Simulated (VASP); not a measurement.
## SrPd2: single point with PBEsol

The system is SrPd2.

```xyz
6
Lattice="0.0000 3.8880 3.8880 3.8880 0.0000 3.8880 3.8880 3.8880 0.0000" Properties=species:S:1:pos:R:3 pbc="T T T"
Sr    3.8880    3.8880    3.8880
Sr    5.8321    5.8321    5.8321
Pd    0.9720    0.9720    0.9720
Pd    0.9720    2.9160    2.9160
Pd    2.9160    2.9160    0.9720
Pd    2.9160    0.9720    2.9160
```

```
Program                : VASP 6.6.1
Task                   : single point
Functional             : PBEsol
Potentials or basis    : VASP PAW PBE potentials, release 64 (Sr_sv, Pd)
Cutoff                 : 520 eV
k mesh                 : 8 × 8 × 8
Occupations            : gaussian, width 0.1 eV
Spin                   : no spin polarisation
Dipole correction      : no
Further INCAR settings : ALGO = Normal; EDIFF = 1e-07; NBANDS = 39
```

| Property | Result |
| --- | --- |
| Pressure | 0.2 GPa |
| Band gap on the k mesh | zero (band 30 reaches 7.39 eV, above the bottom of band 31 at 6.62 eV) |

Levels at points of the mesh, in eV from the Fermi level:
| k point | band 26 | band 27 | band 28 | band 29 | band 30 | band 31 | band 32 | band 33 | band 34 | band 35 |
| --- | --- | --- | --- | --- | --- | --- | --- | --- | --- | --- |
| (0.00, 0.00, 0.00) | -1.49 | 0.02 | 0.02 | 0.02 | 0.42 | 0.42 | 1.05 | 1.05 | 1.05 | 1.64 |
| (0.50, 0.00, 0.00) | -1.56 | -1.56 | -1.32 | -1.32 | 0.02 | 1.59 | 1.95 | 1.95 | 2.12 | 2.12 |
| (0.50, 0.50, 0.00) | -2.05 | -1.44 | -1.44 | -1.42 | -1.42 | 0.81 | 0.81 | 2.33 | 2.33 | 3.31 |

Wall time 4.3 min on 1 thread of Intel(R) Xeon(R) Platinum 8259CL CPU @ 2.50GHz (Skylake/Cascade Lake), with other jobs on the host, peak memory 0.32 GiB.

Caveat: the PAW data sets were made with another functional, which shifts forces and pressure a little.
